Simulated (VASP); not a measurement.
# YSi2Ir2: cell size and functional

Aim: relax YSi2Ir2 at several levels of theory and compare the cells. The starting structure is a computed structure from the Materials Project. The first relaxation on each setting starts from this cell expanded by 3 % in volume.

Method: Kohn-Sham DFT with plane waves and PAW; PBEsol, LDA, PBE, PBEsol + D3(BJ), r2SCAN, r2SCAN + rVV10, rev-vdW-DF2 and AM05, in VASP 6.6.1.

## Step 1: The structure

It takes space group I4/mmm (No. 139, tetragonal). Conventional cell: a = 4.068 Å, b = 4.068 Å, c = 9.926 Å, α = 90.00°, β = 90.00°, γ = 90.00°. Nearest to Ir lie 4 Si at 2.40 Å and 4 Ir at 2.88 Å and 4 Y at 3.21 Å. Nearest to Y lie 10 Si at 3.12 to 3.75 Å and 8 Ir at 3.21 Å. Nearest to Si lie 4 Ir at 2.40 Å and 1 Si at 2.42 Å and 5 Y at 3.12 to 3.75 Å. Farther neighbours are not listed.

## Step 2: Relaxation with PBEsol

PBEsol restores the gradient expansion of exchange and is tuned for the cells of solids. This run starts from the cell of an earlier relaxation, which isn't shown; the restart sets up the plane waves anew.

The input, INCAR:

```
SYSTEM = YSi2Ir2
PREC = Accurate
ENCUT = 450
EDIFF = 1E-06
NELM = 100
ISMEAR = 1
SIGMA = 0.15
LREAL = .FALSE.
ALGO = Normal
GGA = PS
NBANDS = 24
LASPH = .TRUE.
LORBIT = 11
LWAVE = .FALSE.
LCHARG = .FALSE.
KPAR = 8
IBRION = 2
NSW = 50
ISIF = 3
EDIFFG = -0.006
```

The input, POSCAR:

```
YSi2Ir2
1.0
   -2.0215608139      2.0215608139      4.9479929817
    2.0215608139     -2.0215608139      4.9479929817
    2.0215608139      2.0215608139     -4.9479929817
Ir Y Si
2 1 2
Direct
    0.2500000000      0.7500000000      0.5000000000
    0.7500000000      0.2500000000      0.5000000000
    0.0000000000      0.0000000000      0.0000000000
    0.3788220292      0.3788220292      0.0000000000
    0.6211779708      0.6211779708      0.0000000000
```

The input, KPOINTS:

```
Automatic mesh
0
Gamma
10 10 10
0 0 0
```

PAW data sets: Ir, Y_sv and Si (PBE family, release 64).

Launch:

```console
mpirun -np 8 vasp_std
```

The program printed:

```text
[banner, memory and clock lines left out]
running    8 mpi-ranks, on    1 nodes
 distrk:  each k-point on    1 cores,    8 groups
 distr:  one band on    1 cores,    1 groups

 POSCAR found type information on POSCAR IrY Si
 POSCAR found :  3 types and       5 ions
|                                                                             |
|           W    W    AA    RRRRR   N    N  II  N    N   GGGG   !!!           |
|           W    W   A  A   R    R  NN   N  II  NN   N  G    G  !!!           |
|           W    W  A    A  R    R  N N  N  II  N N  N  G       !!!           |
|           W WW W  AAAAAA  RRRRR   N  N N  II  N  N N  G  GGG   !            |
|           WW  WW  A    A  R   R   N   NN  II  N   NN  G    G                |
|           W    W  A    A  R    R  N    N  II  N    N   GGGG   !!!           |
|                                                                             |
|     For optimal performance we recommend to set                             |
|       NCORE = 2 up to number-of-cores-per-socket                            |
|     NCORE specifies how many cores store one orbital (NPAR=cpu/NCORE).      |
|     This setting can greatly improve the performance of VASP for DFT.       |
|     The default, NCORE=1 might be grossly inefficient on modern             |
|     multi-core architectures or massively parallel machines. Do your        |
|     Unfortunately you need to use the default for GW and RPA                |
|     calculations (for HF NCORE is supported but not extensively tested      |
|     yet).                                                                   |
|                                                                             |

|                                                                             |
|               ----> ADVICE to this user running VASP <----                  |
|                                                                             |
|     You enforced a specific xc type in the INCAR file but a different       |
|     [... a line on the potential file left out ...]
|     I HOPE YOU KNOW WHAT YOU ARE DOING!                                     |
|                                                                             |

 LDA part: xc-table for (Slater+PW92), standard interpolation
 POSCAR, INCAR and KPOINTS ok, starting setup
 FFT: planning ... GRIDC
 FFT: planning ... GRID_SOFT
 FFT: planning ... GRID
 WAVECAR not read
 entering main loop
       N       E                     dE             d eps       ncg     rms          rms(c)
DAV:   1     0.238124905161E+03    0.23812E+03   -0.15389E+04  4896   0.131E+03
DAV:   2    -0.262891746020E+02   -0.26441E+03   -0.25285E+03  4912   0.369E+02
DAV:   3    -0.453202743540E+02   -0.19031E+02   -0.18660E+02  7104   0.829E+01
DAV:   4    -0.460276680495E+02   -0.70739E+00   -0.70586E+00  7664   0.173E+01
DAV:   5    -0.460414813635E+02   -0.13813E-01   -0.13809E-01  7016   0.193E+00    0.383E+01
DAV:   6    -0.440426544257E+02    0.19988E+01   -0.86029E+00  8040   0.244E+01    0.194E+01
DAV:   7    -0.437249880499E+02    0.31767E+00   -0.22527E+00  7872   0.104E+01    0.125E+01
DAV:   8    -0.436370114865E+02    0.87977E-01   -0.61441E-01  7704   0.683E+00    0.258E+00
DAV:   9    -0.436262785372E+02    0.10733E-01   -0.66522E-02  6480   0.172E+00    0.523E-01
DAV:  10    -0.436260511406E+02    0.22740E-03   -0.63719E-03  7280   0.642E-01    0.181E-01
DAV:  11    -0.436260038891E+02    0.47252E-04   -0.52084E-04  7464   0.170E-01    0.989E-02
DAV:  12    -0.436260025114E+02    0.13777E-05   -0.49391E-05  6976   0.594E-02    0.187E-02
DAV:  13    -0.436260017560E+02    0.75544E-06   -0.58725E-06  6656   0.172E-02
   1 F= -.43626002E+02 E0= -.43625135E+02  d E =-.436260E+02
 curvature:   0.00 expect dE= 0.000E+00 dE for cont linesearch  0.000E+00
 trial: gam= 0.00000 g(F)=  0.133E-06 g(S)=  0.723E-09 ort = 0.000E+00 (trialstep = 0.100E+01)
 search vector abs. value=  0.134E-06
 reached required accuracy - stopping structural energy minimisation
```

Wall time 17 s (8 MPI ranks of Intel Xeon 6975P-C (Granite Rapids), shared host); peak memory 3.1 GiB.

The logs omit lines about the potential files and the build; timing stands in the text.

OUTCAR, selected parts (step 2):

```text
ion  position               nearest neighbor table
   1  0.250  0.750  0.500-   4 2.39   5 2.39   4 2.39   5 2.39   2 2.86   2 2.86   2 2.86   2 2.86
                             3 3.19   3 3.19   3 3.19   3 3.19
   2  0.750  0.250  0.500-   4 2.39   5 2.39   4 2.39   5 2.39   1 2.86   1 2.86   1 2.86   1 2.86
                             3 3.19   3 3.19   3 3.19   3 3.19
   3  0.000  0.000  0.000-   5 3.10   4 3.10   5 3.10   4 3.10   5 3.10   4 3.10   4 3.10   5 3.10
                             1 3.19   2 3.19   2 3.19   1 3.19   2 3.19   1 3.19   1 3.19   2 3.19
   4  0.379  0.379  0.000-   1 2.39   2 2.39   1 2.39   2 2.39   5 2.40   3 3.10   3 3.10   3 3.10
                             3 3.10   3 3.75
   5  0.621  0.621  0.000-   1 2.39   2 2.39   1 2.39   2 2.39   4 2.40   3 3.10   3 3.10   3 3.10
                             3 3.10   3 3.75

  LATTYP: Found a body centered tetragonal cell.
 ALAT       =     4.0431216278
 C/A-ratio  =     2.4476102562

 Subroutine GETGRP returns: Found 16 space group operations
 (whereof 16 operations were pure point group operations)

The static configuration has the point symmetry D_4h.

 Found    102 irreducible k-points:

   k-points           NKPTS =    102   k-points in BZ     NKDIM =    102   number of bands    NBANDS=     24

   dimension x,y,z NGX =    40 NGY =   40 NGZ =   40
   dimension x,y,z NGXF=    80 NGYF=   80 NGZF=   80

   ENCUT  =  450.0 eV  33.07 Ry    5.75 a.u.   9.88  9.88  9.88*2*pi/ulx,y,z

   NELECT =      37.0000    total number of electrons

 k-points in reciprocal lattice and weights: Automatic mesh
   0.00000000  0.00000000  0.00000000       0.001
   0.10000000  0.00000000 -0.00000000       0.008
   0.20000000  0.00000000 -0.00000000       0.008
   0.30000000  0.00000000 -0.00000000       0.008
   0.40000000 -0.00000000  0.00000000       0.008
   0.50000000  0.00000000  0.00000000       0.004
   0.10000000  0.10000000 -0.00000000       0.008
   0.20000000  0.10000000  0.00000000       0.016
   0.30000000  0.10000000 -0.00000000       0.016
[...]
-0.40000000 -0.40000000  0.40000000       0.002
   0.50000000  0.50000000  0.50000000       0.001

 average (electrostatic) potential at core
       1 -50.0608       2 -50.0608       3 -31.8911       4 -80.8062       5 -80.8062

 E-fermi :   8.3726

 k-point     1 :       0.0000    0.0000    0.0000
  band No.  band energies     occupation
    ...
     15       6.2248      2.00000
     16       7.2333      2.00000
     17       7.2333      2.00000
     18       7.2868      2.00000
     19       7.7057      2.00000
     20       9.0909     -0.00000
     21      10.6915     -0.00000
     22      10.6915     -0.00000
     23      11.0051     -0.00000
     24      12.0239      0.00000

 k-point     2 :       0.1000    0.0000   -0.0000
  band No.  band energies     occupation
    ...
     15       6.3003      2.00000
     16       7.0472      2.00000
     17       7.1569      2.00000
     18       7.1709      2.00000
     19       7.7311      2.00000
     20       9.1945     -0.00000
     21      10.0070     -0.00000
     22      10.4854     -0.00000
     23      11.8819      0.00000
     24      12.3038      0.00000

 k-point     3 :       0.2000    0.0000   -0.0000
  band No.  band energies     occupation
    ...
     15       6.4874      2.00000
     16       6.5958      2.00000
     17       6.7708      2.00000
     18       7.0210      2.00000
     19       7.8651      2.00002
     20       9.1009     -0.00000
     21       9.7911     -0.00000
     22      10.3787     -0.00000
     23      12.6555      0.00000
     24      13.0047      0.00000

  Total        0.0000949      0.0000949      0.0002385      0.0000000      0.0000000      0.0000000
  in kB        0.0018804      0.0018804      0.0047251      0.0000000      0.0000000      0.0000000
  external PRESSURE =       0.0028287 kB  Pullay stress =       0.0000000 kB

  energy-cutoff  :      450.00
  volume of cell :       80.88
      direct lattice vectors                 reciprocal lattice vectors
    -2.021560814  2.021560814  4.947992982     0.000000000  0.247333643  0.101051073
     2.021560814 -2.021560814  4.947992982     0.247333643  0.000000000  0.101051073
     2.021560814  2.021560814 -4.947992982     0.247333643  0.247333643  0.000000000

 POSITION                                       TOTAL-FORCE (eV/Angst)
 -----------------------------------------------------------------------------------
      2.02156      0.00000      2.47400        -0.000000     -0.000000      0.000000
      0.00000      2.02156      2.47400        -0.000000     -0.000000      0.000000
      0.00000      0.00000      0.00000        -0.000000     -0.000000      0.000000
      0.00000      0.00000      3.74882        -0.000000     -0.000000      0.001174
      0.00000      0.00000      6.14717         0.000000      0.000000     -0.001174
 -----------------------------------------------------------------------------------
    total drift:                                0.000000     -0.000000     -0.000000

  FREE ENERGIE OF THE ION-ELECTRON SYSTEM (eV)
  ---------------------------------------------------
  free  energy   TOTEN  =       -43.6260017560 eV

  energy  without entropy=      -43.6234015354  energy(sigma->0) =      -43.62513502

 reached required accuracy - stopping structural energy minimisation

 total charge
# of ion       s       p       d       f       tot
--------------------------------------------------
    1        0.673   0.740   7.217   0.000   8.630
    2        0.673   0.740   7.217   0.000   8.630
    3        2.170   6.369   1.014   0.049   9.602
    4        0.732   0.932   0.000   0.000   1.665
    5        0.732   0.932   0.000   0.000   1.665
--------------------------------------------------
tot          4.980   9.714  15.448   0.049  30.191

[... 3 further parts left out ...]
```

This run has no spin polarisation. Its electron count is odd, so without a moment it is a metal by construction. The PAW data sets were made with PBE, which is usual practice but a small mismatch for other functionals. The run keeps the 16 symmetry operations of its start, so it cannot find a distortion of lower symmetry.

With PBEsol the relaxed cell holds 16.177 Å³ an atom, -1.52 % against the starting cell, with a = 4.043 Å and c = 9.896 Å.

## Step 3: Relaxation with LDA

LDA, the lowest rung, knows the local density alone. This run starts from the cell of an earlier relaxation, which isn't shown; the restart sets up the plane waves anew.

INCAR: that of step 2 with these lines changed.

```diff
@@ -9,3 +9,3 @@
 ALGO = Normal
-GGA = PS
+GGA = CA
 NBANDS = 24
```

The input, POSCAR:

```
YSi2Ir2
1.0
   -2.0112958106      2.0112958106      4.9163711274
    2.0112958106     -2.0112958106      4.9163711274
    2.0112958106      2.0112958106     -4.9163711274
Ir Y Si
2 1 2
Direct
    0.2500000000      0.7500000000      0.5000000000
    0.7500000000      0.2500000000      0.5000000000
    0.0000000000      0.0000000000      0.0000000000
    0.3790474006      0.3790474006      0.0000000000
    0.6209525994      0.6209525994      0.0000000000
```

KPOINTS is that of step 2.

PAW data sets: Ir, Y_sv and Si (LDA family, release 64).

Launch:

```console
mpirun -np 8 vasp_std
```

The program printed:

```text
[banner, memory and clock lines left out]
running    8 mpi-ranks, on    1 nodes
[...]
[... a notice as in an earlier step ...]

 LDA part: xc-table for (Slater(with rela. corr.)+CA(PZ))
 , standard interpolation
 POSCAR, INCAR and KPOINTS ok, starting setup
[...]
entering main loop
       N       E                     dE             d eps       ncg     rms          rms(c)
DAV:   1     0.248037971264E+03    0.24804E+03   -0.15413E+04  4896   0.131E+03
DAV:   2    -0.262257547589E+02   -0.27426E+03   -0.26155E+03  4904   0.376E+02
DAV:   3    -0.468370116685E+02   -0.20611E+02   -0.20130E+02  7040   0.870E+01
DAV:   4    -0.476153996100E+02   -0.77839E+00   -0.77688E+00  7736   0.185E+01
[...]
DAV:  11    -0.452481074592E+02    0.44232E-04   -0.39080E-04  7552   0.144E-01    0.835E-02
DAV:  12    -0.452481033051E+02    0.41541E-05   -0.35267E-05  6976   0.487E-02    0.177E-02
DAV:  13    -0.452481031115E+02    0.19356E-06   -0.50458E-06  6480   0.159E-02
   1 F= -.45248103E+02 E0= -.45247224E+02  d E =-.452481E+02
[...]
reached required accuracy - stopping structural energy minimisation
```

Elapsed: 15 s, on 8 MPI ranks; peak memory 2.8 GiB; 2 min of CPU time.

Parts of OUTCAR (step 3):

```text
  Total       -0.0070949     -0.0070949      0.0062937      0.0000000      0.0000000      0.0000000
  in kB       -0.1428890     -0.1428890      0.1267527      0.0000000      0.0000000      0.0000000
  external PRESSURE =      -0.0530084 kB  Pullay stress =       0.0000000 kB

 POSITION                                       TOTAL-FORCE (eV/Angst)
 -----------------------------------------------------------------------------------
      2.01130      0.00000      2.45819        -0.000000     -0.000000     -0.000000
      0.00000      2.01130      2.45819        -0.000000     -0.000000     -0.000000
      0.00000      0.00000      0.00000        -0.000000     -0.000000     -0.000000
      0.00000      0.00000      3.72708         0.000000      0.000000      0.001183
      0.00000      0.00000      6.10567         0.000000      0.000000     -0.001183
 -----------------------------------------------------------------------------------
    total drift:                                0.000000     -0.000000     -0.000000

  FREE ENERGIE OF THE ION-ELECTRON SYSTEM (eV)
  ---------------------------------------------------
  free  energy   TOTEN  =       -45.2481031115 eV

  energy  without entropy=      -45.2454653375  energy(sigma->0) =      -45.24722385

[... 2 parts as in an earlier step ...]

[... 2 further parts left out ...]
[key lines of the parts left out:]
E-fermi :   8.5834
```

With LDA the relaxed cell holds 15.911 Å³ an atom, -3.14 % against the starting cell, with a = 4.023 Å and c = 9.833 Å. That is -1.65 % from PBEsol.

## Step 4: Relaxation with PBE

PBE, the usual starting point, adds the gradient of the density. This run starts from the cell of an earlier relaxation, which isn't shown; the restart sets up the plane waves anew.

INCAR: that of step 3 with these lines changed.

```diff
@@ -9,3 +9,3 @@
 ALGO = Normal
-GGA = CA
+GGA = PE
 NBANDS = 24
```

The input, POSCAR:

```
YSi2Ir2
1.0
   -2.0410364061      2.0410364061      4.9850557358
    2.0410364061     -2.0410364061      4.9850557358
    2.0410364061      2.0410364061     -4.9850557358
Ir Y Si
2 1 2
Direct
    0.2500000000      0.7500000000      0.5000000000
    0.7500000000      0.2500000000      0.5000000000
    0.0000000000      0.0000000000      0.0000000000
    0.3786116947      0.3786116947      0.0000000000
    0.6213883053      0.6213883053      0.0000000000
```

KPOINTS is that of step 3.

The projector-augmented-wave data sets are Ir, Y_sv and Si (PBE family, release 64).

Launch:

```console
mpirun -np 8 vasp_std
```

The program printed:

```text
[banner, memory and clock lines left out]
running    8 mpi-ranks, on    1 nodes
[...]
[... a notice as in an earlier step ...]

 LDA part: xc-table for (Slater+PW92), standard interpolation
 POSCAR, INCAR and KPOINTS ok, starting setup
[...]
entering main loop
       N       E                     dE             d eps       ncg     rms          rms(c)
DAV:   1     0.239771499489E+03    0.23977E+03   -0.15347E+04  4896   0.130E+03
DAV:   2    -0.221751799708E+02   -0.26195E+03   -0.25080E+03  4912   0.368E+02
DAV:   3    -0.419335336659E+02   -0.19758E+02   -0.19347E+02  7176   0.833E+01
DAV:   4    -0.426895337488E+02   -0.75600E+00   -0.75438E+00  7752   0.177E+01
[...]
DAV:  11    -0.404276090534E+02    0.53344E-04   -0.63539E-04  7520   0.192E-01    0.112E-01
DAV:  12    -0.404276114245E+02   -0.23711E-05   -0.62210E-05  6952   0.652E-02    0.203E-02
DAV:  13    -0.404276105301E+02    0.89444E-06   -0.71401E-06  6872   0.193E-02
   1 F= -.40427611E+02 E0= -.40426797E+02  d E =-.404276E+02
[...]
reached required accuracy - stopping structural energy minimisation
```

The job ended after 17 s (8 MPI ranks; peak memory 3.2 GiB).

From OUTCAR (step 4):

```text
  Total        0.0219646      0.0219646      0.0086038      0.0000000     -0.0000000      0.0000000
  in kB        0.4236454      0.4236454      0.1659476      0.0000000     -0.0000000      0.0000000
  external PRESSURE =       0.3377461 kB  Pullay stress =       0.0000000 kB

 POSITION                                       TOTAL-FORCE (eV/Angst)
 -----------------------------------------------------------------------------------
      2.04104      0.00000      2.49253        -0.000000     -0.000000      0.000000
      0.00000      2.04104      2.49253        -0.000000     -0.000000      0.000000
      0.00000      0.00000      0.00000        -0.000000     -0.000000      0.000000
      0.00000      0.00000      3.77480         0.000000      0.000000      0.002751
      0.00000      0.00000      6.19531        -0.000000     -0.000000     -0.002751
 -----------------------------------------------------------------------------------
    total drift:                               -0.000000     -0.000000     -0.000000

  FREE ENERGIE OF THE ION-ELECTRON SYSTEM (eV)
  ---------------------------------------------------
  free  energy   TOTEN  =       -40.4276105301 eV

  energy  without entropy=      -40.4251706599  energy(sigma->0) =      -40.42679724

[... 2 parts as in an earlier step ...]

[... 2 further parts left out ...]
[key lines of the parts left out:]
E-fermi :   8.2182
```

With PBE the relaxed cell holds 16.614 Å³ an atom, +1.14 % against the starting cell, with a = 4.082 Å and c = 9.970 Å. That is +2.70 % from PBEsol.

(Part 1 of 3 ends here.)

[Lines on the potential files, build, host, timing and source positions are cut from VASP's logs without a mark.]

[Logs are printed without paths, hosts, clocks, repeated set-up lines and the standing remarks that a program may print on its own settings, such as how far it seeks lower states.]

[Hosts, paths, dates, database ids (printed as entryN), source tags and the programs' standing remarks are cut or masked in the printed files.]
